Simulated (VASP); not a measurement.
**SrMn2As2: structure and properties in VASP**

How well does r2SCAN reproduce what experiment finds for SrMn2As2? The cell is relaxed first, and properties follow on it. The steps: relaxing cell and atoms (r2SCAN), second relaxation, single point with fields (r2SCAN), band structure (r2SCAN), total and projected DOS (r2SCAN) and zone-centre phonons (r2SCAN). Left out of this account: 4 further runs (self-consistent run: a volume scan without its fit). The start is a computed cell from the Materials Project.

Main program and level: VASP 6.6.1; r2SCAN, spin-polarised from a ferromagnetic start; plane waves and PAW (Sr_sv, Mn_pv, As).

**Measured values to reproduce.**

“Collinear antiferromagnetism in trigonal SrMn2As2 revealed by single-crystal neutron diffraction” (2016, arxiv:1605.02004) reports for SrMn2As2, trigonal, corrugated honeycomb Mn layers, by single-crystal neutron diffraction (Sn-flux-grown single crystal, 5 K): lattice constant a (a = b) 4.29 ± 0.01 Å [from a triple-axis spectrometer, limited precision (0.01 Å)]; lattice constant c 7.24 ± 0.01 Å [from a triple-axis spectrometer, limited precision (0.01 Å)]; moment of Mn (ordered moment per Mn, in the ab plane) 3.6 ± 0.2 μB [depends on averaging over magnetic domains with moments taken along high-symmetry …].

### Step 1. The starting structure

Before any relaxation, the start is as follows. Symmetry: P-3m1, No. 164, trigonal system. Conventional cell: a = 4.076 Å, b = 4.076 Å, c = 7.351 Å, α = 90.00°, β = 90.00°, γ = 120.00°. Sr has 6 As at 3.14 Å nearest. Nearest to Mn lie 4 As at 2.43 to 2.48 Å. Nearest to As lie 4 Mn at 2.43 to 2.48 Å and 3 Sr at 3.14 Å. Farther neighbours are not listed.

### Step 2. Relaxing cell and atoms (r2SCAN)

The start need not lie at this functional's minimum. ISIF = 3 frees volume, shape and positions, and EDIFFG sets the threshold on forces and stress at which the search stops. r2SCAN adds the kinetic-energy density, costs more than a GGA and is run with LASPH.

Contents of INCAR:

```
SYSTEM = SrMn2As2
PREC = Accurate
ENCUT = 400
EDIFF = 1E-06
NELM = 100
ISMEAR = 1
SIGMA = 0.2
LREAL = .FALSE.
ALGO = Normal
METAGGA = R2SCAN
LASPH = .TRUE.
NBANDS = 31
ISPIN = 2
MAGMOM = 0 4 4 0 0
LMAXMIX = 4
LORBIT = 11
LWAVE = .FALSE.
LCHARG = .FALSE.
KPAR = 4
IBRION = 2
NSW = 60
ISIF = 3
EDIFFG = -0.01
```

Contents of POSCAR:

```
SrMn2As2
1.0
    4.0763099881      0.0000000000      0.0000000000
   -2.0381549941      3.5301880034      0.0000000000
    0.0000000000      0.0000000000      7.3514670000
Sr Mn As
1 2 2
Direct
    0.0000000000      0.0000000000      0.0000000000
    0.6666666700      0.3333333300      0.3876830000
    0.3333333300      0.6666666700      0.6123170000
    0.6666666700      0.3333333300      0.7179570000
    0.3333333300      0.6666666700      0.2820430000
```

Contents of KPOINTS:

```
Automatic mesh
0
Gamma
8 8 4
0 0 0
```

Potentials, in the order of the species: Sr_sv, Mn_pv and As (PBE family, release 64).

Started as:

```sh
$ mpirun -np 4 vasp_std
```

Output:

```text
[banner, memory and clock lines left out]
running    4 mpi-ranks, on    1 nodes
 distrk:  each k-point on    1 cores,    4 groups
 distr:  one band on    1 cores,    1 groups

 POSCAR found type information on POSCAR SrMnAs
 POSCAR found :  3 types and       5 ions
|                                                                             |
|               ----> ADVICE to this user running VASP <----                  |
|                                                                             |
|     You enforced a specific xc type in the INCAR file but a different       |
|     [... a line on the potential file left out ...]
|     I HOPE YOU KNOW WHAT YOU ARE DOING!                                     |
|                                                                             |

 LDA part: xc-table for (None), standard interpolation
 POSCAR, INCAR and KPOINTS ok, starting setup
 FFT: planning ... GRIDC
 FFT: planning ... GRID_SOFT
 FFT: planning ... GRID
 WAVECAR not read
 entering main loop
       N       E                     dE             d eps       ncg     rms          rms(c)
DAV:   1     0.352798257554E+03    0.35280E+03   -0.22191E+04  4780   0.130E+03
DAV:   2    -0.609024211379E+02   -0.41370E+03   -0.39957E+03  4533   0.387E+02
DAV:   3    -0.887363438178E+02   -0.27834E+02   -0.27297E+02  5453   0.103E+02
DAV:   4    -0.899820705669E+02   -0.12457E+01   -0.12345E+01  7326   0.175E+01
DAV:   5    -0.900030080073E+02   -0.20937E-01   -0.20909E-01  5629   0.193E+00    0.265E+01
DAV:   6    -0.820471250074E+02    0.79559E+01   -0.91614E+01  5702   0.710E+01    0.276E+01
DAV:   7    -0.766861152301E+02    0.53610E+01   -0.28806E+01  5367   0.476E+01    0.105E+01
DAV:   8    -0.774853591951E+02   -0.79924E+00   -0.28274E+00  5305   0.893E+00    0.673E+00
DAV:   9    -0.774432534356E+02    0.42106E-01   -0.13282E+00  5543   0.692E+00    0.339E+00
DAV:  10    -0.775180199334E+02   -0.74766E-01   -0.21954E-01  5173   0.241E+00    0.201E+00
DAV:  11    -0.775633211491E+02   -0.45301E-01   -0.95274E-02  5238   0.137E+00    0.116E+00
DAV:  12    -0.775787438409E+02   -0.15423E-01   -0.79070E-02  5426   0.132E+00    0.569E-01
DAV:  13    -0.775801430920E+02   -0.13993E-02   -0.14840E-02  5193   0.768E-01    0.363E-01
DAV:  14    -0.775802472687E+02   -0.10418E-03   -0.42148E-03  5474   0.399E-01    0.162E-01
DAV:  15    -0.775803347046E+02   -0.87436E-04   -0.78883E-04  5048   0.195E-01    0.624E-02
DAV:  16    -0.775804076469E+02   -0.72942E-04   -0.24603E-04  5285   0.100E-01    0.298E-02
DAV:  17    -0.775804103721E+02   -0.27252E-05   -0.30450E-05  5416   0.389E-02    0.195E-02
DAV:  18    -0.775804015606E+02    0.88114E-05   -0.13565E-05  4585   0.269E-02    0.974E-03
DAV:  19    -0.775804099433E+02   -0.83827E-05   -0.24462E-06  4421   0.109E-02    0.553E-03
DAV:  20    -0.775804140620E+02   -0.41187E-05   -0.91451E-07  3025   0.740E-03    0.171E-03
DAV:  21    -0.775804148085E+02   -0.74647E-06   -0.36755E-07  2765   0.301E-03
   1 F= -.77580415E+02 E0= -.77584192E+02  d E =-.775804E+02  mag=     8.8247
 curvature:   0.00 expect dE= 0.000E+00 dE for cont linesearch  0.000E+00
 trial: gam= 0.00000 g(F)=  0.248E+00 g(S)=  0.969E+00 ort = 0.000E+00 (trialstep = 0.100E+01)
 search vector abs. value=  0.122E+01
 bond charge predicted
       N       E                     dE             d eps       ncg     rms          rms(c)
DAV:   1    -0.103179548849E+03   -0.25599E+02   -0.35020E+02  4414   0.223E+02    0.710E+01
DAV:   2    -0.189077039415E+03   -0.85897E+02   -0.14915E+03  6587   0.215E+02    0.721E+01
DAV:   3    -0.677300713080E+02    0.12135E+03   -0.32650E+02  6047   0.829E+01    0.247E+01
DAV:   4    -0.736171408307E+02   -0.58871E+01   -0.39078E+01  5465   0.282E+01    0.212E+01
DAV:   5    -0.756776539188E+02   -0.20605E+01   -0.70319E+00  5689   0.106E+01    0.174E+01
DAV:   6    -0.772760083204E+02   -0.15984E+01   -0.36801E+00  6049   0.950E+00    0.114E+01
DAV:   7    -0.778325255803E+02   -0.55652E+00   -0.15538E+00  5953   0.679E+00    0.790E+00
DAV:   8    -0.779059700318E+02   -0.73444E-01   -0.19999E+00  6150   0.995E+00    0.434E+00
DAV:   9    -0.778588365035E+02    0.47134E-01   -0.66332E-01  5546   0.491E+00    0.415E+00
DAV:  10    -0.779683616178E+02   -0.10953E+00   -0.13462E-01  5829   0.230E+00    0.213E+00
DAV:  11    -0.780105454317E+02   -0.42184E-01   -0.13746E-01  6489   0.177E+00    0.181E+00
DAV:  12    -0.780415667306E+02   -0.31021E-01   -0.51519E-02  5611   0.135E+00    0.139E+00
DAV:  13    -0.780541490611E+02   -0.12582E-01   -0.12397E-02  6224   0.718E-01    0.880E-01
DAV:  14    -0.780589112571E+02   -0.47622E-02   -0.94704E-03  5948   0.651E-01    0.421E-01
DAV:  15    -0.780612194164E+02   -0.23082E-02   -0.67452E-03  5324   0.606E-01    0.204E-01
DAV:  16    -0.780617920543E+02   -0.57264E-03   -0.11337E-03  5483   0.226E-01    0.615E-02
DAV:  17    -0.780618708905E+02   -0.78836E-04   -0.16861E-04  5072   0.869E-02    0.370E-02
DAV:  18    -0.780619079501E+02   -0.37060E-04   -0.30320E-05  5251   0.287E-02    0.217E-02
DAV:  19    -0.780619015148E+02    0.64353E-05   -0.64063E-06  5040   0.130E-02    0.118E-02
DAV:  20    -0.780619058622E+02   -0.43474E-05   -0.20567E-06  4212   0.129E-02    0.652E-03
DAV:  21    -0.780619058660E+02   -0.37408E-08   -0.82453E-07  3258   0.737E-03
   2 F= -.78061906E+02 E0= -.78061904E+02  d E =-.481491E+00  mag=     9.8380
[... from here on, the cycles between the ionic steps are left out ...]
   3 F= -.78073935E+02 E0= -.78072957E+02  d E =-.493521E+00  mag=     9.7705
   4 F= -.78135454E+02 E0= -.78135539E+02  d E =-.615183E-01  mag=     9.8262
   5 F= -.78161839E+02 E0= -.78161822E+02  d E =-.879040E-01  mag=     9.8620
   6 F= -.78162358E+02 E0= -.78162312E+02  d E =-.884221E-01  mag=     9.8681
   7 F= -.78177064E+02 E0= -.78176983E+02  d E =-.147060E-01  mag=     9.8448
   8 F= -.78178184E+02 E0= -.78178116E+02  d E =-.158265E-01  mag=     9.8382
   9 F= -.78178267E+02 E0= -.78178204E+02  d E =-.159092E-01  mag=     9.8361
  10 F= -.78179651E+02 E0= -.78179485E+02  d E =-.138382E-02  mag=     9.8531
  11 F= -.78179706E+02 E0= -.78179551E+02  d E =-.143927E-02  mag=     9.8505
  12 F= -.78179694E+02 E0= -.78179534E+02  d E =-.142709E-02  mag=     9.8516
  13 F= -.78180132E+02 E0= -.78179982E+02  d E =-.438503E-03  mag=     9.8505
  14 F= -.78180355E+02 E0= -.78180212E+02  d E =-.660906E-03  mag=     9.8497
  15 F= -.78180539E+02 E0= -.78180413E+02  d E =-.845539E-03  mag=     9.8482
  16 F= -.78180537E+02 E0= -.78180408E+02  d E =-.843522E-03  mag=     9.8484
  17 F= -.78180480E+02 E0= -.78180344E+02  d E =-.786056E-03  mag=     9.8491
  18 F= -.78180531E+02 E0= -.78180400E+02  d E =-.836984E-03  mag=     9.8485
  19 F= -.78180534E+02 E0= -.78180404E+02  d E =-.839942E-03  mag=     9.8485
 curvature:  -0.88 expect dE=-0.549E-04 dE for cont linesearch -0.505E-06
 ZBRENT: accuracy reached
 trial: gam= 0.20551 g(F)=  0.282E-05 g(S)=  0.599E-04 ort = 0.165E-04 (trialstep = 0.177E+01)
 search vector abs. value=  0.893E-04
 bond charge predicted
       N       E                     dE             d eps       ncg     rms          rms(c)
DAV:   1    -0.781814401813E+02   -0.90616E-03   -0.58239E-02  5054   0.426E+00    0.415E-01
DAV:   2    -0.781807371283E+02    0.70305E-03   -0.14846E-02  5149   0.128E+00    0.294E-01
DAV:   3    -0.781806002853E+02    0.13684E-03   -0.92568E-04  5001   0.241E-01    0.913E-02
DAV:   4    -0.781805198172E+02    0.80468E-04   -0.16514E-04  6470   0.740E-02    0.474E-02
DAV:   5    -0.781804839728E+02    0.35844E-04   -0.97885E-05  6725   0.664E-02    0.289E-02
DAV:   6    -0.781804963898E+02   -0.12417E-04   -0.11637E-05  5946   0.206E-02    0.192E-02
DAV:   7    -0.781805103088E+02   -0.13919E-04   -0.36962E-06  5737   0.121E-02    0.700E-03
DAV:   8    -0.781805144051E+02   -0.40963E-05   -0.91939E-07  2656   0.772E-03    0.212E-03
DAV:   9    -0.781805134058E+02    0.99931E-06   -0.18925E-07  2331   0.307E-03
  20 F= -.78180513E+02 E0= -.78180371E+02  d E =0.203967E-04  mag=     9.8529
 trial-energy change:    0.000020  1 .order   -0.000032   -0.000117    0.000052
 step:   1.2239(harm=  1.2239)  dis= 0.00093  next Energy=   -78.180574 (dE=-0.404E-04)
 reached required accuracy - stopping structural energy minimisation
```

The job ended after 44 min (4 MPI ranks of AMD EPYC 7R43, shared host; peak memory 1.2 GiB).

The logs omit lines about the potential files and the build; timing stands in the text.

From OUTCAR (step 2):

```text
ion  position               nearest neighbor table
   1  0.000  0.000  0.000-   4 3.14   5 3.14   4 3.14   5 3.14   4 3.14   5 3.14   2 3.70   3 3.70
                             3 3.70   2 3.70   2 3.70   3 3.70
   2  0.667  0.333  0.388-   4 2.43   5 2.48   5 2.48   5 2.48   3 2.88   3 2.88   3 2.88   1 3.70
                             1 3.70   1 3.70
   3  0.333  0.667  0.612-   5 2.43   4 2.48   4 2.48   4 2.48   2 2.88   2 2.88   2 2.88   1 3.70
                             1 3.70   1 3.70
   4  0.667  0.333  0.718-   2 2.43   3 2.48   3 2.48   3 2.48   1 3.14   1 3.14   1 3.14
   5  0.333  0.667  0.282-   3 2.43   2 2.48   2 2.48   2 2.48   1 3.14   1 3.14   1 3.14

  LATTYP: Found a hexagonal cell.
 ALAT       =     4.0763099881
 C/A-ratio  =     1.8034612239

 Subroutine GETGRP returns: Found 12 space group operations
 (whereof 12 operations were pure point group operations)

The static configuration has the point symmetry D_3d.

 Found     35 irreducible k-points:

   k-points           NKPTS =     35   k-points in BZ     NKDIM =     35   number of bands    NBANDS=     31

   dimension x,y,z NGX =    28 NGY =   28 NGZ =   48
   dimension x,y,z NGXF=    56 NGYF=   56 NGZF=   96

   ENCUT  =  400.0 eV  29.40 Ry    5.42 a.u.   6.65  6.65 11.99*2*pi/ulx,y,z

   NELECT =      46.0000    total number of electrons

 k-points in reciprocal lattice and weights: Automatic mesh
   0.00000000  0.00000000  0.00000000       0.004
   0.12500000  0.00000000  0.00000000       0.023
   0.25000000  0.00000000  0.00000000       0.023
   0.37500000  0.00000000  0.00000000       0.023
   0.50000000  0.00000000  0.00000000       0.012
   0.12500000  0.12500000  0.00000000       0.023
   0.25000000  0.12500000  0.00000000       0.047
   0.37500000  0.12500000  0.00000000       0.047
   0.25000000  0.25000000  0.00000000       0.023
[...]
0.25000000  0.25000000  0.50000000       0.023
   0.37500000  0.25000000  0.50000000       0.023

 average (electrostatic) potential at core
       1 -41.6497       2 -76.4017       3 -76.4017       4 -54.0985       5 -54.0985

 E-fermi :   4.4781

 spin component 1
 k-point     1 :       0.0000    0.0000    0.0000
  band No.  band energies     occupation
    ...
     21       0.6496      1.00000
     22       0.7403      1.00000
     23       0.7405      1.00000
     24       3.6268      1.00000
     25       3.6269      1.00000
     26       4.6853     -0.02844
     27       4.8828     -0.00740
     28       4.8829     -0.00740
     29       5.3732     -0.00000
     30       6.0617     -0.00000
    ...

 k-point     2 :       0.1250    0.0000    0.0000
  band No.  band energies     occupation
    ...
     23       0.8152      1.00000
     24       2.8975      1.00000
     25       3.4530      1.00000
     26       3.7089      1.00000
     27       4.4656      0.55278
     28       4.5542      0.20262
     29       6.0969     -0.00000
     30       6.5797     -0.00000
     31       7.2025     -0.00000

 k-point     3 :       0.2500    0.0000    0.0000
  band No.  band energies     occupation
    ...
     24       1.8152      1.00000
     25       2.5261      1.00000
     26       3.0071      1.00000
     27       3.7817      1.00000
     28       4.0112      1.00235
     29       6.3857     -0.00000
     30       6.7391     -0.00000
     31       8.2444     -0.00000

 k-point     4 :       0.3750    0.0000    0.0000
  band No.  band energies     occupation
    ...
     24       1.4343      1.00000
     25       1.7710      1.00000
     26       2.5051      1.00000
     27       3.0142      1.00000
     28       3.6360      1.00000
     29       6.0610     -0.00000
     30       7.3106     -0.00000
     31       8.4297     -0.00000

 k-point     5 :       0.5000    0.0000    0.0000
  band No.  band energies     occupation
    ...
     24       1.4937      1.00000
     25       1.8191      1.00000
     26       2.2652      1.00000
     27       2.5139      1.00000
     28       3.5093      1.00000
     29       5.9582     -0.00000
     30       7.5303     -0.00000
     31       8.0617     -0.00000

 k-point     6 :       0.1250    0.1250    0.0000
  band No.  band energies     occupation
    ...
     24       2.1468      1.00000
     25       2.8003      1.00000
     26       3.0400      1.00000
     27       3.7320      1.00000
     28       4.3729      0.88409
     29       6.4862     -0.00000
     30       7.1468     -0.00000
     31       7.3998     -0.00000

  Total       -0.0268818     -0.0268818     -0.0307157      0.0000000     -0.0000000     -0.0000000
  in kB       -0.3577443     -0.3577443     -0.4087660      0.0000000     -0.0000000     -0.0000000
  external PRESSURE =      -0.3747516 kB  Pullay stress =       0.0000000 kB

  energy-cutoff  :      400.00
  volume of cell :      120.39
      direct lattice vectors                 reciprocal lattice vectors
     4.345923814 -0.000000000  0.000000000     0.230100674  0.132848686 -0.000000000
    -2.172961907  3.763680426  0.000000000     0.000000000  0.265697372 -0.000000000
     0.000000000  0.000000000  7.360389960    -0.000000000 -0.000000000  0.135862367

 POSITION                                       TOTAL-FORCE (eV/Angst)
 -----------------------------------------------------------------------------------
     -2.17296      3.76368      0.00000        -0.000000      0.000000     -0.000000
      2.17296      1.25456      2.74133         0.000000      0.000000      0.000081
     -0.00000      2.50912      4.61906        -0.000000     -0.000000     -0.000081
      2.17296      1.25456      5.39514        -0.000000     -0.000000     -0.000515
     -0.00000      2.50912      1.96525         0.000000      0.000000      0.000515
 -----------------------------------------------------------------------------------
    total drift:                                0.000000     -0.000000      0.000000

  FREE ENERGIE OF THE ION-ELECTRON SYSTEM (eV)
  ---------------------------------------------------
  free  energy   TOTEN  =       -78.1805134058 eV

  energy  without entropy=      -78.1800868891  energy(sigma->0) =      -78.18037123

 reached required accuracy - stopping structural energy minimisation

 total charge
# of ion       s       p       d       tot
------------------------------------------
    1        2.010   5.859   0.206   8.075
    2        0.288   6.208   4.852  11.347
    3        0.288   6.208   4.852  11.347
    4        1.193   1.680   0.019   2.893
    5        1.193   1.680   0.019   2.893
--------------------------------------------------
tot          4.971  21.635   9.949  36.554

 magnetization (x)
# of ion       s       p       d       tot
------------------------------------------
    1        0.003   0.006   0.041   0.050
    2        0.050   0.061   4.267   4.378
    3        0.050   0.061   4.267   4.378
    4        0.009   0.003   0.011   0.023
    5        0.009   0.003   0.011   0.023
--------------------------------------------------
tot          0.122   0.133   8.597   8.853

[... 6 further parts left out ...]
```

The magnetic state follows from one typed start and may not be the lowest. Experiment finds antiferromagnetic order in this phase (below 118 K, arxiv:1605.02004), so this ferromagnetic run describes another state. The k-mesh is coarse for a metal. The PAW data sets were made with PBE, which is usual practice but a small mismatch for other functionals. After so large a change of volume the plane waves of the start cell no longer fit, so the final stress carries a basis-set error. The run keeps the 12 symmetry operations of its start, so it cannot find a distortion of lower symmetry.

(Part 1 of 5 ends here.)

[Lines on the potential files, build, host, timing and source positions are cut from VASP's logs without a mark.]

[Logs are printed without paths, hosts, clocks, repeated set-up lines and the standing remarks that a program may print on its own settings, such as how far it seeks lower states.]

[Hosts, paths, dates, database ids (printed as entryN), source tags and the programs' standing remarks are cut or masked in the printed files.]

[A measured line is paired with the nearest computed mode of its activity, which favours agreement.]

[In band tables of VASP the shares of atoms and orbitals are scaled to a sum of 1 inside the atoms' spheres.]
